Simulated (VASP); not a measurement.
Wanted: the native input for a VASP 6.6.1 run.

* Task: single point
* Functional: PBE
* Potentials or basis: VASP PAW PBE potentials, release 64 (V_sv, Ru_pv)
* Cutoff: 520 eV
* k mesh: 14 × 14 × 14
* Occupations: gaussian, width 0.1 eV
* Spin: collinear spin, typed start
* Starting moments: [0.27, 0.0] μB
* Dipole correction: no
* Further INCAR settings: ALGO = Normal; EDIFF = 1e-07; NBANDS = 24

The structure of VRu lies in POSCAR:

```
VRu
1.0
    3.0079377654      0.0000000000      0.0000000000
    0.0000000000      3.0079377654      0.0000000000
    0.0000000000      0.0000000000      3.0079377654
V Ru
1 1
Direct
    0.5000000000      0.5000000000      0.5000000000
    0.0000000000      0.0000000000      0.0000000000
```

These files were run (other wordings do the same):

INCAR

```
SYSTEM = VRu
PREC = Accurate ; ENCUT = 520
EDIFF = 1E-7 ; ISMEAR = 0
SIGMA = 0.1 ; LREAL = .False.
LASPH = .True. ; NELM = 150
ALGO = Normal ; ISIF = 2
LWAVE = .False. ; LCHARG = .False.
ISPIN = 2 ; MAGMOM = 0.27 0
LORBIT = 11 ; LMAXMIX = 4
GGA = PE ; NBANDS = 24
```

KPOINTS

```
regular mesh
0
Gamma
  14 14 14
  0 0 0
```

Potentials or basis: VASP PAW PBE potentials, release 64 (V_sv, Ru_pv).

Command:

```sh
$ cat potpaw_PBE.64/V_sv/POTCAR potpaw_PBE.64/Ru_pv/POTCAR > POTCAR
$ mpirun -np 1 vasp_std > vasp.out
```

Results of the run:

* Pressure: -0.7 GPa
* Band gap on the k mesh: none (metal or under the smearing width)
* Net moment: 0.00 μB per cell
* Valence electrons inside the program's atomic spheres: V 11.57; Ru 12.70

Wall time 47 s on 1 thread of Intel(R) Xeon(R) 6975P-C (Granite Rapids), with other jobs on the host, peak memory 0.23 GiB.
